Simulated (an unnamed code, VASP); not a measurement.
## Cross-check of BeTe between VASP and the unnamed code

Wanted: the spread between two codes on one cell, functional and k mesh. The cell comes out of the VASP series on this material, whose earlier steps may have relaxed, scaled or displaced it; both programs get it as it stands.

Main program and level: unnamed code; plane waves, with VASP 6.6.1 beside it; relaxation of cell and atoms at LDA.

**1. The structure**

The structure is cubic, space group F-43m (No. 216). Conventional cell: a = 5.563 Å, b = 5.563 Å, c = 5.563 Å, α = 90.00°, β = 90.00°, γ = 90.00°. Nearest to Te lie 4 Be at 2.41 Å. Nearest to Be lie 4 Te at 2.41 Å. Farther neighbours and most contacts between anions are not listed.

As a file:

```xyz
2
Lattice="0.0000 2.7817 2.7817 2.7817 0.0000 2.7817 2.7817 2.7817 0.0000" Properties=species:S:1:pos:R:3 pbc="T T T"
Te    1.3908    1.3908    1.3908
Be    0.0000    0.0000    0.0000
```

**2. VASP: relaxation of cell and atoms, LDA**

The relaxed volume is the usual yardstick between codes: its relative difference is about their pressure difference at one cell divided by the bulk modulus.

Lines of VASP's logs that name or quote its potential files are left out.

Contents of INCAR:

```
SYSTEM = BeTe
PREC = Accurate
ENCUT = 500
EDIFF = 1E-07
NELM = 100
ISMEAR = 0
SIGMA = 0.03
LREAL = .FALSE.
ALGO = Normal
GGA = CA
NBANDS = 10
LORBIT = 11
LWAVE = .FALSE.
LCHARG = .FALSE.
KPAR = 4
IBRION = 2
NSW = 50
ISIF = 3
EDIFFG = -0.002
```

Contents of POSCAR:

```
BeTe
1.0
    0.0000000000      2.7816663118      2.7816663118
    2.7816663118      0.0000000000      2.7816663118
    2.7816663118      2.7816663118      0.0000000000
Te Be
1 1
Direct
    0.2500000000      0.2500000000      0.2500000000
    0.0000000000      0.0000000000      0.0000000000
```

Contents of KPOINTS:

```
Automatic mesh
0
Gamma
6 6 6
0 0 0
```

The projector-augmented-wave data sets are Te and Be (LDA family, release 64).

Launch:

```sh
$ mpirun -np 4 vasp_std
```

Numbers of over 12 decimals in the logs are rounded to 6 here.

The program printed:

```text
[banner, memory and clock lines left out]
running    4 mpi-ranks, on    1 nodes
 distrk:  each k-point on    1 cores,    4 groups
 distr:  one band on    1 cores,    1 groups

 POSCAR found type information on POSCAR TeBe
 POSCAR found :  2 types and       2 ions
 LDA part: xc-table for (Slater(with rela. corr.)+CA(PZ))
 , standard interpolation
 POSCAR, INCAR and KPOINTS ok, starting setup
 FFT: planning ... GRIDC
 FFT: planning ... GRID_SOFT
 FFT: planning ... GRID
 WAVECAR not read
 entering main loop
       N       E                     dE             d eps       ncg     rms          rms(c)
DAV:   1     0.183596705215E+02    0.18360E+02   -0.32396E+03   320   0.630E+02
DAV:   2    -0.784996041380E+01   -0.26210E+02   -0.24661E+02   458   0.889E+01
DAV:   3    -0.892291616885E+01   -0.10730E+01   -0.10718E+01   384   0.201E+01
DAV:   4    -0.893357043656E+01   -0.10654E-01   -0.10654E-01   408   0.245E+00
DAV:   5    -0.893372137424E+01   -0.15094E-03   -0.15093E-03   386   0.260E-01    0.444E+00
DAV:   6    -0.877402001220E+01    0.15970E+00   -0.17987E-01   364   0.166E+00    0.258E+00
DAV:   7    -0.872100362856E+01    0.53016E-01   -0.13868E-01   360   0.165E+00    0.469E-01
DAV:   8    -0.872023431645E+01    0.76931E-03   -0.64306E-03   358   0.462E-01    0.113E-01
DAV:   9    -0.872029067195E+01   -0.56356E-04   -0.19843E-04   372   0.976E-02    0.361E-02
DAV:  10    -0.872029366494E+01   -0.29930E-05   -0.23744E-05   360   0.235E-02    0.144E-02
DAV:  11    -0.872029359855E+01    0.66392E-07   -0.80615E-07   420   0.563E-03
   1 F= -.87202936E+01 E0= -.87202936E+01  d E =-.872029E+01
 curvature:   0.00 expect dE= 0.000E+00 dE for cont linesearch  0.000E+00
 trial: gam= 0.00000 g(F)=  0.188E-46 g(S)=  0.126E-05 ort = 0.000E+00 (trialstep = 0.100E+01)
 search vector abs. value=  0.126E-05
 bond charge predicted
       N       E                     dE             d eps       ncg     rms          rms(c)
DAV:   1    -0.872029573217E+01   -0.20672E-05   -0.33687E-05   356   0.245E-02    0.591E-03
DAV:   2    -0.872029413208E+01    0.16001E-05   -0.34191E-06   352   0.886E-03    0.248E-03
DAV:   3    -0.872029376924E+01    0.36284E-06   -0.15069E-06   352   0.511E-03    0.216E-03
DAV:   4    -0.872029375518E+01    0.14055E-07   -0.32717E-08   196   0.123E-03
   2 F= -.87202938E+01 E0= -.87202938E+01  d E =-.156634E-06
 trial-energy change:   -0.000000  1 .order   -0.000000   -0.000001    0.000001
 step:   0.6555(harm=  0.6555)  dis= 0.00000  next Energy=    -8.720294 (dE=-0.414E-06)
 reached required accuracy - stopping structural energy minimisation
```

Parts of OUTCAR (step 2):

```text
ion  position               nearest neighbor table
   1  0.250  0.250  0.250-   2 2.41   2 2.41   2 2.41   2 2.41
   2  0.000  0.000  0.000-   1 2.41   1 2.41   1 2.41   1 2.41

  LATTYP: Found a face centered cubic cell.
 ALAT       =     5.5633326236

 Subroutine GETGRP returns: Found 24 space group operations
 (whereof 24 operations were pure point group operations)

The static configuration has the point symmetry T_d .

 Found     16 irreducible k-points:

   k-points           NKPTS =     16   k-points in BZ     NKDIM =     16   number of bands    NBANDS=     10

   dimension x,y,z NGX =    30 NGY =   30 NGZ =   30
   dimension x,y,z NGXF=    60 NGYF=   60 NGZF=   60

   ENCUT  =  500.0 eV  36.75 Ry    6.06 a.u.   7.17  7.17  7.17*2*pi/ulx,y,z

   NELECT =       8.0000    total number of electrons

 k-points in reciprocal lattice and weights: Automatic mesh
   0.00000000  0.00000000  0.00000000       0.005
   0.16666667  0.00000000  0.00000000       0.037
   0.33333333  0.00000000  0.00000000       0.037
   0.50000000  0.00000000  0.00000000       0.019
   0.16666667  0.16666667  0.00000000       0.028
   0.33333333  0.16666667  0.00000000       0.111
   0.50000000  0.16666667  0.00000000       0.111
  -0.33333333  0.16666667  0.00000000       0.111
  -0.16666667  0.16666667  0.00000000       0.056
[...]
-0.33333333  0.33333333  0.16666667       0.111
  -0.33333333  0.50000000  0.16666667       0.056

 average (electrostatic) potential at core
       1 -89.2699       2 -31.7167

 E-fermi :   5.5379

 k-point     1 :       0.0000    0.0000    0.0000
  band No.  band energies     occupation
      1      -7.2004      2.00000
      2       5.3623      2.00000
      3       5.3623      2.00000
      4       5.3623      2.00000
      5       8.9145      0.00000
      6       8.9145      0.00000
      7       8.9145      0.00000
      8       9.3547      0.00000
      9      13.5940      0.00000
    ...

 k-point     2 :       0.1667    0.0000    0.0000
  band No.  band energies     occupation
      1      -6.9292      2.00000
      2       3.2919      2.00000
      3       4.9588      2.00000
      4       4.9588      2.00000
      5       8.8501      0.00000
      6       9.4803      0.00000
      7       9.4803      0.00000
      8      11.2925      0.00000
      9      14.1831      0.00000
    ...

 k-point     3 :       0.3333    0.0000    0.0000
  band No.  band energies     occupation
      1      -6.2458      2.00000
      2       0.7313      2.00000
      3       4.3910      2.00000
      4       4.3910      2.00000
      5       8.6083      0.00000
      6       9.9383      0.00000
      7       9.9383      0.00000
      8      13.0415      0.00000
      9      14.7478      0.00000
    ...

  Total       -0.0021958     -0.0021958     -0.0021958     -0.0000000     -0.0000000      0.0000000
  in kB       -0.0817011     -0.0817011     -0.0817011     -0.0000000     -0.0000000      0.0000000
  external PRESSURE =      -0.0817011 kB  Pullay stress =       0.0000000 kB

  energy-cutoff  :      500.00
  volume of cell :       43.06
      direct lattice vectors                 reciprocal lattice vectors
     0.000000000  2.781946683  2.781946683    -0.179730260  0.179730260  0.179730260
     2.781946683 -0.000000000  2.781946683     0.179730260 -0.179730260  0.179730260
     2.781946683  2.781946683 -0.000000000     0.179730260  0.179730260 -0.179730260

 POSITION                                       TOTAL-FORCE (eV/Angst)
 -----------------------------------------------------------------------------------
      1.39097      1.39097      1.39097        -0.000000     -0.000000     -0.000000
      5.56389      5.56389      5.56389         0.000000      0.000000      0.000000
 -----------------------------------------------------------------------------------
    total drift:                                0.000000      0.000000      0.000000

  FREE ENERGIE OF THE ION-ELECTRON SYSTEM (eV)
  ---------------------------------------------------
  free  energy   TOTEN  =        -8.7202937552 eV

  energy  without entropy=       -8.7202937552  energy(sigma->0) =       -8.72029376

 reached required accuracy - stopping structural energy minimisation

 total charge
# of ion       s       p       d       tot
------------------------------------------
    1        1.336   2.167   0.037   3.541
    2        0.375   0.602   0.000   0.977
--------------------------------------------------
tot          1.711   2.769   0.037   4.517

[... 3 further parts left out ...]
```

CONTCAR:

```
BeTe
   1.00000000000000
     0.0000000000000000    2.7819466833769293    2.7819466833769293
     2.7819466833769293   -0.0000000000000000    2.7819466833769293
     2.7819466833769293    2.7819466833769293   -0.0000000000000000
  Te              Be
     1     1
Direct
     0.2500000000000000    0.2500000000000000    0.2500000000000000
     1.0000000000000000    1.0000000000000000    1.0000000000000000
```

**3. The unnamed code: relaxation of cell and atoms, LDA**

The unnamed code runs on its default PAW (the set named soft_2) files.

The same cell, functional (in two slightly different forms), mesh and smearing now go to the unnamed code, which takes its cutoff from its data sets.

Contents of input.yaml:

```yaml
crystal:
  lattice:
    - [0.0, 2.7816663118, 2.7816663118]
    - [2.7816663118, 0.0, 2.7816663118]
    - [2.7816663118, 2.7816663118, 0.0]
  atoms:
    - { symbol: Te, position: [0.25, 0.25, 0.25] }
    - { symbol: Be, position: [0.0, 0.0, 0.0] }
hamiltonian:
  xc: lda
  pseudopotentials: { kind: paw }
kpoints:
  mp_grid: { grid: [6, 6, 6] }
scf:
  occupations: { method: gaussian, width: 0.03 }
relax:
  f_tol: 0.01
  max_steps: 60
  cell: { stress_tol: 0.05 }
output:
  forces: true
  stress: true
```

Launch:

```sh
$ dft run input.yaml --threads 4 --pin off --max-ram 9216MiB --backend cpu --events-out ev --progress --plain --runs-dir out
```

The program printed:

```text
Engine: dft, x86_64-unknown-linux-gnu
Pseudopotentials: kind: paw
Pseudopotential: Te, paw, valence charge 16, recommended cutoff 420 eV (normal), Te.paw
Pseudopotential: Be, paw, valence charge 2, recommended cutoff 420 eV (normal), Be.paw
Functional definition: SPW92
  exchange = slater_x
  correlation = pw_c
Crystal: 2 atoms, lattice volume = 43.047 Å³
Basis set: ecut = 420 eV, 869 PW (Γ)
Bands: 13, of which v1, the nominal top of the filled ones, is band 9 counted from 1 (8 counted from 0)
Symmetry: 24 space group operations
Space group: F-43m (ITA 216), of the structure as read, at distance tolerance 3.5e-5 Å
k-points: 16 of 216 (time reversal used)
Non-local potential: Te, projectors of the file, l = 0: 2, l = 1: 2, l = 2: 2, l = 3: 2
Non-local potential: Be, projectors of the file, l = 0: 2, l = 1: 2, l = 2: 1
PAW form: soft (Blöchl's): semilocal exchange-correlation on the pseudo side does not see the compensation charge
PAW frozen core: Te, regenerated for the run's functional, and the local potential with it (the file was generated under x = pbe(κ = 0.804, μ = 0.219515), c = pbe(β = 0.066725))
PAW frozen core: Be, regenerated for the run's functional, and the local potential with it (the file was generated under x = pbe(κ = 0.804, μ = 0.219515), c = pbe(β = 0.066725))
PAW one-centre angular grid: Te, 590 points (default); XC on 64 Gauss nodes
PAW one-centre angular grid: Be, 110 points (default); XC on 64 Gauss nodes
Initial density: superposition of atomic densities (neutral atoms: chi_scale 0, normalization atom), corrected by the library's trained network
Initial wavefunctions: pseudopotential atomic-orbital guess
Functional: x = slater, c = lda
SCF iter   1: F=—  HF=-6916.148059 eV  |F-HF|=—  |Δ(HF+E_count)|=         —  Δρ=4.88e-3  dr2=8.23e-3  ethr=1.77e-3  ⟨swp⟩=6.6  Hψ=1332  notcnv=0
preconditioner: auto → none  [insulator: Δε(μ)=1.832 eV  Ē_g=10.480 eV  σ=0.030 eV  W_gap=1.00  n_scr=14 (ndim 8)  ℏωp=16.0 eV  f_vac=0.009  D(μ)=0.00/eV (n_scr^D=0)  ε∞_Penn≈3.3]
SCF iter   2: F=—  HF=-6916.145295 eV  |F-HF|=—  |Δ(HF+E_count)|=   2.76e-3  Δρ=1.97e-3  dr2=6.64e-4  ethr=4.57e-5  ⟨swp⟩=2.3  Hψ=420  notcnv=0
SCF iter   3: F=—  HF=-6916.144961 eV  |F-HF|=—  |Δ(HF+E_count)|=   3.33e-4  Δρ=7.65e-4  dr2=1.10e-4  ethr=3.69e-6  ⟨swp⟩=2.1  Hψ=352  notcnv=0
SCF iter   4: F=—  HF=-6916.144948 eV  |F-HF|=—  |Δ(HF+E_count)|=   1.33e-5  Δρ=1.23e-4  dr2=4.02e-6  ethr=6.08e-7  ⟨swp⟩=1.9  Hψ=273  notcnv=0
SCF iter   5: F=—  HF=-6916.144948 eV  |F-HF|=—  |Δ(HF+E_count)|=   9.47e-8  Δρ=1.36e-5  dr2=8.69e-8  ethr=2.23e-8  ⟨swp⟩=2.2  Hψ=353  notcnv=0
SCF iter   6: F=-6916.144948 eV  HF=-6916.144948 eV  |F-HF|=4.27e-11  |Δ(HF+E_count)|=   1.69e-8  Δρ=1.02e-6  dr2=2.90e-10  ethr=4.83e-10  ⟨swp⟩=2.9  Hψ=723  notcnv=0
SCF 1 converged in 6 iterations: F = -6916.144948 eV  dr2 = 2.90e-10
  greatest PAW one-centre occupation: 0.999 electrons in one spin orbital (limit 2), on the Te atom at site 0 (counted from 0), in its partial waves of l = 2
relax step   1: F+E_penalty+E_count = -6916.14494815 eV  Δ(F+E_penalty+E_count) = +0.000e0 eV  max|allowed force component| = 1.527e-16 eV/Å  Δτ_max = 0.0000 Å  P = -0.257 GPa  Ω = 43.047 Å³  (6 SCF iters, dr2 threshold 1.00e-7 eV, accepted)
[...]
relax step   2: F+E_penalty+E_count = -6916.14511712 eV  Δ(F+E_penalty+E_count) = -1.690e-4 eV  max|allowed force component| = 4.395e-17 eV/Å  Δτ_max = 0.0000 Å  P = +0.087 GPa  Ω = 42.814 Å³  energy of the carried Pulay correction = +4.442e-5 eV  (4 SCF iters, dr2 threshold 1.65e-7 eV, accepted)
[...]
relax step   3: F+E_penalty+E_count = -6916.14512171 eV  Δ(F+E_penalty+E_count) = -4.592e-6 eV  max|allowed force component| = 6.476e-17 eV/Å  Δτ_max = 0.0000 Å  P = -0.001 GPa  Ω = 42.873 Å³  energy of the carried Pulay correction = +3.319e-5 eV  (4 SCF iters, dr2 threshold 1.90e-8 eV, accepted)
[...]
relax step   4: F+E_penalty+E_count = -6916.14508263 eV  Δ(F+E_penalty+E_count) = +3.908e-5 eV  max|allowed force component| = 4.163e-17 eV/Å  Δτ_max = 0.0000 Å  P = -0.001 GPa  Ω = 42.873 Å³  stress off target by 8.49e-4 GPa  SCF on the basis re-selected at this cell (its energy is not comparable with the rows above)  (4 SCF iters)
basis re-selected at this cell: Δ(F+E_penalty+E_count) = +3.908e-5 eV, ΔP = -0.000 GPa vs the last step (what re-selecting the basis moved, of the pressure what is left beyond the Pulay correction that the steps carried, after the strain that the cell walked since its last selection, with what the two solves' SCF thresholds leave and, on support functions, any second-order correction that the steps lacked; it is no m [...]
SCF converged after 4 iterations
Free energy (F): -6916.145083 eV
Harris-Foulkes:  -6916.145083 eV  (|F-HF|=3.64e-12)
Internal energy: -6916.145083 eV  (E = F + TS)
E sigma→0 (E₀):  -6916.145083 eV
Fermi energy:    8.600406 eV
--- Per-component energies (eV) ---
  E_band       = -263.753350
  E_kinetic    = 202.288010
  E_local      = -1342.762086  (includes V_loc(G=0)·N_el)
  E_nonlocal   = -299.280129
  E_hartree    = 843.676431
  E_xc         = -143.366938
  E_vxc        = -125.674111  (∫ρ·V_xc dr)
  E_paw        = -4566.095499  (= ΣΔE_a)
  E_vpaw       = -385.677631  (= ΣTr[D̂ρ^β])
  E_aug_tail   = -0.000187  (compensation charges beyond the density's cutoff)
  E_ewald      = -1611.313631
  E_core_change = 0.708948  (= ΣΔE_core)
  E_smearing   = -0.000000  (= −TS)
  E_closure    = 0.000000  (closes the sum)
  Σ components = -6916.145083   (vs F -6916.145083, Δ=0.00e0)
--- Forces (eV/Å), atoms counted from 1 ---
  atom   1  Te     0.00000000    -0.00000000    -0.00000000
  atom   2  Be    -0.00000000    -0.00000000    -0.00000000
  max |Σ_I F_I| component: 1.11e-16 eV/Å
--- Stress (GPa, compression-positive) ---
       -0.000849      -0.000000      -0.000000
       -0.000000      -0.000849       0.000000
       -0.000000       0.000000      -0.000849
  P = ⅓ Tr σ = -0.0008 GPa (-0.008 kbar)
--- Relaxed structure (3 steps of the walk, 3 accepted, 1 SCFs on fresh bases) ---
  F+E_penalty+E_count = -6916.14508263 eV   max|allowed force component| = 4.163e-17 eV/Å   (the final SCF, on the basis selected at the relaxed cell)
  cell:  # Å, volume = 42.8731 Å³
    - [0, 2.777912, 2.777912]
    - [2.777912, 0, 2.777912]
    - [2.777912, 2.777912, 0]
  atoms:
    - { symbol: Te, position: [0.25, 0.25, 0.25] }
    - { symbol: Be, position: [0, 0, 0] }
```

Elapsed: 1 s, on 4 threads of Intel Xeon 6975P-C (Granite Rapids), shared host; peak memory 0.33 GiB; 2.4 s of CPU time.

**4. Comparison**

Known differences besides the PAW data sets themselves: the two LDA forms differ slightly; both relaxations stop at a tolerance, which leaves soft axes loose, and VASP keeps its plane-wave basis; the data sets hold 18 valence electrons in the unnamed code (default PAW (the set named soft_2) files) and 8 in VASP; the cutoff is 420 eV in the unnamed code and 500 eV in VASP; the unnamed code makes its cores anew for this functional, VASP keeps those of its LDA data sets; the unnamed code adds a Pulay correction to the stress that steers its cell, VASP none. Total energies have different zeros and are not compared.

Compared:

| quantity | unnamed code | VASP | difference |
| --- | --- | --- | --- |
| volume (Å³) | 42.87 | 43.06 | -0.43 % |
| edge a after relaxation, in the typed setting (Å) | 3.929 | 3.934 | -0.14 % |

The walks stopped with 0.00 GPa left in the unnamed code and -0.01 GPa in VASP; each walk ends within a tolerance, so the volume difference is uncertain by about these residues over the bulk modulus, most in soft cells.

**5. What came out**

| Property | Result |
| --- | --- |
| difference in volume (relaxation of cell and atoms, LDA) | -0.43 % |

What this shows: The difference in volume is -0.43 % (relaxation of cell and atoms, LDA), within the 1.2 % picked in this series as the mark of a large difference, as far as the stopping tolerances let one tell. How closely two codes agree says nothing of how well the functional describes the real material.

[Lines on the potential files, build, host, timing and source positions are cut from VASP's logs without a mark.]

[Logs are printed without paths, hosts, clocks, repeated set-up lines and the standing remarks that a program may print on its own settings, such as how far it seeks lower states.]

[Hosts, paths, dates, database ids (printed as entryN), source tags and the programs' standing remarks are cut or masked in the printed files.]
